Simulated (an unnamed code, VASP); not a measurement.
## MoCl6 in two plane-wave programs

Aim: how closely do two programs agree when they are given the same cell, functional and k mesh? The cell is taken from a series of runs on this material, whose earlier steps may have relaxed, scaled, displaced or heated it; both programs get it as it stands.

Calculated with the unnamed code; plane waves, with VASP 6.6.1 beside it; r2SCAN with rVV10 and r2SCAN with D4.

### 1. The structure

Symmetry: P-31m, No. 162, trigonal system. Conventional cell: a = 6.173 Å, b = 6.173 Å, c = 8.666 Å, α = 90.00°, β = 90.00°, γ = 120.00°. Nearest to Mo lie 6 Cl at 2.29 Å. Nearest to Cl lie 1 Mo at 2.29 Å. Farther neighbours and most contacts between anions are not listed.

Coordinates:

```xyz
7
Lattice="6.1735 0.0000 0.0000 -3.0867 5.3464 0.0000 0.0000 0.0000 8.6659" Properties=species:S:1:pos:R:3
Mo    0.0000    0.0000    4.3330
Cl    0.9372    1.6232    3.0088
Cl   -2.1496    3.7232    3.0088
Cl    4.2992    0.0000    3.0088
Cl   -0.9372    1.6232    5.6572
Cl    1.8743    0.0000    5.6572
Cl    2.1496    3.7232    5.6572
```

### 2. VASP: single point, r2SCAN with rVV10

With cell and atoms fixed, the geometry can't cause a difference; cores, projectors, grids and the points listed under the comparison can.

Lines of VASP's logs that name or quote its potential files are left out.

INCAR

```
SYSTEM = MoCl6
PREC = Accurate
ENCUT = 440
EDIFF = 1E-06
NELM = 120
ISMEAR = 0
SIGMA = 0.01
LREAL = .FALSE.
ALGO = Normal
METAGGA = R2SCAN
LUSE_VDW = .TRUE.
IVDW_NL = 2
BPARAM = 11.95
CPARAM = 0.0093
LASPH = .TRUE.
NBANDS = 35
LORBIT = 11
LWAVE = .FALSE.
LCHARG = .FALSE.
ISIF = 2
GGA_COMPAT = .FALSE.
EFERMI = MIDGAP
LMIXTAU = .TRUE.
KPAR = 2
```

POSCAR

```
MoCl6
1.0
    6.1734763146      0.0000000000      0.0000000000
   -3.0867381573      5.3463873181      0.0000000000
    0.0000000000      0.0000000000      8.6659194200
Mo Cl
1 6
Direct
    0.0000000000      0.0000000000      0.5000000000
    0.3036071400      0.3036071400      0.3471952770
    0.0000000000      0.6963928600      0.3471952770
    0.6963928600      0.0000000000      0.3471952770
    0.0000000000      0.3036071400      0.6528047230
    0.3036071400      0.0000000000      0.6528047230
    0.6963928600      0.6963928600      0.6528047230
```

KPOINTS

```
Automatic mesh
0
Gamma
6 6 4
0 0 0
```

PAW data sets: Mo_sv and Cl (PBE family, release 64).

Command:

```console
$ mpirun -np 2 vasp_std
```

Numbers of over 12 decimals in the logs are rounded to 6 here.

Log:

```text
[banner, memory and clock lines left out]
running    2 mpi-ranks, on    1 nodes
 distrk:  each k-point on    1 cores,    2 groups
 distr:  one band on    1 cores,    1 groups

 POSCAR found type information on POSCAR MoCl
 POSCAR found :  2 types and       7 ions
|                                                                             |
|               ----> ADVICE to this user running VASP <----                  |
|                                                                             |
|     You have switched on vdW-DFT.                                           |
|     This routine was written and supplied by Jiri Klimes. We recommend      |
|     that you carefully read and cite the following publications:            |
|       J. Klimes, D.R. Bowler, A. Michelides                                 |
|          J. Phys.: Cond Matt. 22 022201 (2010)                              |
|       J. Klimes, D.R. Bowler, A. Michelides                                 |
|          Phys. Rev. B. 83, 195131 (2011)                                    |
|     and references therein.                                                 |
|                                                                             |

|                                                                             |
|               ----> ADVICE to this user running VASP <----                  |
|                                                                             |
|     You enforced a specific xc type in the INCAR file but a different       |
|     [... a line on the potential file left out ...]
|     I HOPE YOU KNOW WHAT YOU ARE DOING!                                     |
|                                                                             |

 LDA part: xc-table for (None), standard interpolation
 POSCAR, INCAR and KPOINTS ok, starting setup
 FFT: planning ... GRIDC
 FFT: planning ... GRID_SOFT
 FFT: planning ... GRID
 WAVECAR not read
 entering main loop
       N       E                     dE             d eps       ncg     rms          rms(c)
Total rVV10 correction in eV:      1.7579675    57.4805475
Total rVV10 correction in eV:      1.7579675    57.4805475
DAV:   1     0.347716800003E+03    0.34772E+03   -0.24936E+04  2064   0.118E+03
DAV:   2    -0.493168637566E+02   -0.39703E+03   -0.39078E+03  2302   0.257E+02
DAV:   3    -0.881902924068E+02   -0.38873E+02   -0.38690E+02  1928   0.834E+01
DAV:   4    -0.888503405080E+02   -0.66005E+00   -0.65821E+00  2104   0.124E+01
DAV:   5    -0.888636909366E+02   -0.13350E-01   -0.13347E-01  2037   0.182E+00    0.305E+01
Total rVV10 correction in eV:      1.7795421    57.4820243
Total rVV10 correction in eV:      1.7795421    57.4820243
DAV:   6    -0.763063121490E+02    0.12557E+02   -0.24607E+01  1683   0.330E+01    0.144E+01
Total rVV10 correction in eV:      1.7666688    57.4805614
Total rVV10 correction in eV:      1.7666688    57.4805614
DAV:   7    -0.717029853232E+02    0.46033E+01   -0.75796E+00  1680   0.192E+01    0.635E+00
Total rVV10 correction in eV:      1.7714023    57.4805916
Total rVV10 correction in eV:      1.7714023    57.4805916
DAV:   8    -0.680853494344E+02    0.36176E+01   -0.18210E+00  1795   0.888E+00    0.345E+00
Total rVV10 correction in eV:      1.7750678    57.4805470
Total rVV10 correction in eV:      1.7750678    57.4805470
DAV:   9    -0.667075181552E+02    0.13778E+01   -0.93838E-01  1912   0.630E+00    0.259E+00
Total rVV10 correction in eV:      1.7802096    57.4805470
Total rVV10 correction in eV:      1.7802096    57.4805470
DAV:  10    -0.667924760522E+02   -0.84958E-01   -0.63104E-01  1692   0.578E+00    0.666E-01
Total rVV10 correction in eV:      1.7856981    57.4805470
Total rVV10 correction in eV:      1.7856981    57.4805470
DAV:  11    -0.668143951445E+02   -0.21919E-01   -0.52194E-02  1692   0.161E+00    0.238E-01
Total rVV10 correction in eV:      1.7879123    57.4805470
Total rVV10 correction in eV:      1.7879123    57.4805470
DAV:  12    -0.669093455414E+02   -0.94950E-01   -0.37195E-02  1697   0.135E+00    0.174E-01
Total rVV10 correction in eV:      1.7896654    57.4805470
Total rVV10 correction in eV:      1.7896654    57.4805470
DAV:  13    -0.669067703411E+02    0.25752E-02   -0.79866E-03  1686   0.673E-01    0.712E-02
Total rVV10 correction in eV:      1.7906453    57.4805470
Total rVV10 correction in eV:      1.7906453    57.4805470
DAV:  14    -0.669181200676E+02   -0.11350E-01   -0.54465E-03  1699   0.551E-01    0.235E-02
Total rVV10 correction in eV:      1.7916796    57.4805470
Total rVV10 correction in eV:      1.7916796    57.4805470
DAV:  15    -0.669179733616E+02    0.14671E-03   -0.87044E-04  1764   0.226E-01    0.494E-02
Total rVV10 correction in eV:      1.7921578    57.4805470
Total rVV10 correction in eV:      1.7921578    57.4805470
DAV:  16    -0.669187163279E+02   -0.74297E-03   -0.42398E-04  1692   0.155E-01    0.153E-02
Total rVV10 correction in eV:      1.7928597    57.4805470
Total rVV10 correction in eV:      1.7928597    57.4805470
DAV:  17    -0.669188459836E+02   -0.12966E-03   -0.32410E-04  1702   0.110E-01    0.149E-02
Total rVV10 correction in eV:      1.7929814    57.4805470
Total rVV10 correction in eV:      1.7929814    57.4805470
DAV:  18    -0.669190330465E+02   -0.18706E-03   -0.82831E-05  1743   0.749E-02    0.109E-02
Total rVV10 correction in eV:      1.7929504    57.4805470
Total rVV10 correction in eV:      1.7929504    57.4805470
DAV:  19    -0.669190388620E+02   -0.58155E-05   -0.23868E-05  1782   0.373E-02    0.215E-03
Total rVV10 correction in eV:      1.7930150    57.4805470
Total rVV10 correction in eV:      1.7930150    57.4805470
DAV:  20    -0.669190639138E+02   -0.25052E-04   -0.22725E-05  1698   0.386E-02    0.374E-03
Total rVV10 correction in eV:      1.7930139    57.4805470
Total rVV10 correction in eV:      1.7930139    57.4805470
DAV:  21    -0.669190780982E+02   -0.14184E-04   -0.46194E-06  1524   0.186E-02    0.175E-03
Total rVV10 correction in eV:      1.7930154    57.4805470
Total rVV10 correction in eV:      1.7930154    57.4805470
DAV:  22    -0.669190794014E+02   -0.13032E-05   -0.20101E-06  1381   0.109E-02    0.488E-04
Total rVV10 correction in eV:      1.7930129    57.4805470
Total rVV10 correction in eV:      1.7930129    57.4805470
DAV:  23    -0.669190808172E+02   -0.14157E-05   -0.87691E-07  1158   0.701E-03    0.317E-04
Total rVV10 correction in eV:      1.7930129    57.4805470
Total rVV10 correction in eV:      1.7930129    57.4805470
DAV:  24    -0.669190808936E+02   -0.76480E-07   -0.59570E-08   990   0.171E-03
Total rVV10 correction in eV:      1.7930141    57.4805470
Total rVV10 correction in eV:      1.7930141    57.4805470
Total rVV10 correction in eV:      1.7930133    57.4805470
Total rVV10 correction in eV:      1.7930133    57.4805470
   1 F= -.66919081E+02 E0= -.66919081E+02  d E =0.000000E+00
```

Hardware: 2 MPI ranks of Intel Xeon 6975P-C (Granite Rapids), shared host.

From OUTCAR (step 2):

```text
ion  position               nearest neighbor table
   1  0.000  0.000  0.500-   2 2.29   3 2.29   5 2.29   7 2.29   6 2.29   4 2.29
   2  0.304  0.304  0.347-   1 2.29
   3  0.000  0.696  0.347-   1 2.29
   4  0.696  0.000  0.347-   1 2.29
   5  0.000  0.304  0.653-   1 2.29
   6  0.304  0.000  0.653-   1 2.29
   7  0.696  0.696  0.653-   1 2.29

  LATTYP: Found a hexagonal cell.
 ALAT       =     6.1734763146
 C/A-ratio  =     1.4037341327

 Subroutine GETGRP returns: Found 12 space group operations
 (whereof 12 operations were pure point group operations)

The static configuration has the point symmetry D_3d.

 Found     24 irreducible k-points:

   k-points           NKPTS =     24   k-points in BZ     NKDIM =     24   number of bands    NBANDS=     35

   dimension x,y,z NGX =    42 NGY =   42 NGZ =   60
   dimension x,y,z NGXF=    84 NGYF=   84 NGZF=  120

   ENCUT  =  440.0 eV  32.34 Ry    5.69 a.u.  10.56 10.56 14.82*2*pi/ulx,y,z

   NELECT =      56.0000    total number of electrons

 k-points in reciprocal lattice and weights: Automatic mesh
   0.00000000  0.00000000  0.00000000       0.007
   0.16666667  0.00000000  0.00000000       0.042
   0.33333333  0.00000000  0.00000000       0.042
   0.50000000  0.00000000  0.00000000       0.021
   0.16666667  0.16666667  0.00000000       0.042
   0.33333333  0.16666667  0.00000000       0.083
   0.33333333  0.33333333  0.00000000       0.014
   0.00000000  0.00000000  0.25000000       0.014
   0.16666667  0.00000000  0.25000000       0.083
[...]
0.33333333  0.16666667  0.50000000       0.083
   0.33333333  0.33333333  0.50000000       0.014

 average (electrostatic) potential at core
       1 -91.1221       2 -99.9945       3 -99.9945       4 -99.9945       5 -99.9945
       6 -99.9945       7 -99.9945

 E-fermi :  -2.2781

 k-point     1 :       0.0000    0.0000    0.0000
  band No.  band energies     occupation
    ...
     24      -3.6355      2.00000
     25      -3.1653      2.00000
     26      -3.1653      2.00000
     27      -3.1561      2.00000
     28      -3.1561      2.00000
     29      -1.5499      0.00000
     30      -1.2839      0.00000
     31      -1.2839      0.00000
     32       1.8675      0.00000
     33       1.8675      0.00000
    ...

 k-point     2 :       0.1667    0.0000    0.0000
  band No.  band energies     occupation
    ...
     24      -3.4774      2.00000
     25      -3.4751      2.00000
     26      -3.2571      2.00000
     27      -3.1418      2.00000
     28      -3.0932      2.00000
     29      -1.4729      0.00000
     30      -1.3122      0.00000
     31      -1.2474      0.00000
     32       1.8259      0.00000
     33       1.8577      0.00000
    ...

 k-point     3 :       0.3333    0.0000    0.0000
  band No.  band energies     occupation
    ...
     24      -3.7523      2.00000
     25      -3.4078      2.00000
     26      -3.1882      2.00000
     27      -3.1509      2.00000
     28      -3.1099      2.00000
     29      -1.5132      0.00000
     30      -1.2640      0.00000
     31      -1.1913      0.00000
     32       1.8018      0.00000
     33       1.8240      0.00000
    ...

  Total       -0.7124807     -0.7124807     -0.4318438      0.0000000     -0.0000000     -0.0000000
  in kB       -3.9909734     -3.9909734     -2.4189809      0.0000000     -0.0000000     -0.0000000
  external PRESSURE =      -3.4669759 kB  Pullay stress =       0.0000000 kB

  energy-cutoff  :      440.00
  volume of cell :      286.03
      direct lattice vectors                 reciprocal lattice vectors
     6.173476315  0.000000000  0.000000000     0.161983289  0.093521096  0.000000000
    -3.086738157  5.346387318  0.000000000     0.000000000  0.187042191  0.000000000
     0.000000000  0.000000000  8.665919420     0.000000000  0.000000000  0.115394565

 POSITION                                       TOTAL-FORCE (eV/Angst)
 -----------------------------------------------------------------------------------
      0.00000      0.00000      4.33296         0.000000      0.000000     -0.000000
      0.93716      1.62320      3.00877         0.014251      0.024684      0.000421
     -2.14958      3.72319      3.00877         0.014251     -0.024684      0.000421
      4.29916      0.00000      3.00877        -0.028503     -0.000000      0.000421
     -0.93716      1.62320      5.65715        -0.014251      0.024684     -0.000421
      1.87431      0.00000      5.65715         0.028503      0.000000     -0.000421
      2.14958      3.72319      5.65715        -0.014251     -0.024684     -0.000421
 -----------------------------------------------------------------------------------
    total drift:                               -0.000000      0.000000      0.000000

  FREE ENERGIE OF THE ION-ELECTRON SYSTEM (eV)
  ---------------------------------------------------
  free  energy   TOTEN  =       -66.9190808936 eV

  energy  without entropy=      -66.9190808936  energy(sigma->0) =      -66.91908089

 total charge
# of ion       s       p       d       tot
------------------------------------------
    1        2.335   6.277   3.388  12.001
    2        1.620   3.504   0.000   5.124
    3        1.620   3.504   0.000   5.124
    4        1.620   3.504   0.000   5.124
    5        1.620   3.504   0.000   5.124
    6        1.620   3.504   0.000   5.124
    7        1.620   3.504   0.000   5.124
--------------------------------------------------
tot         12.058  27.299   3.388  42.745

[... 3 further parts left out ...]
```

The run ends at a pressure of -0.35 GPa, with forces up to 0.029 eV/Å.

(Part 1 of 2 ends here.)

[Lines on the potential files, build, host, timing and source positions are cut from VASP's logs without a mark.]

[Logs are printed without paths, hosts, clocks, repeated set-up lines and the standing remarks that a program may print on its own settings, such as how far it seeks lower states.]

[Hosts, paths, dates, database ids (printed as entryN), source tags and the programs' standing remarks are cut or masked in the printed files.]

[VASP runs that did not converge can be left out without a line of their own.]
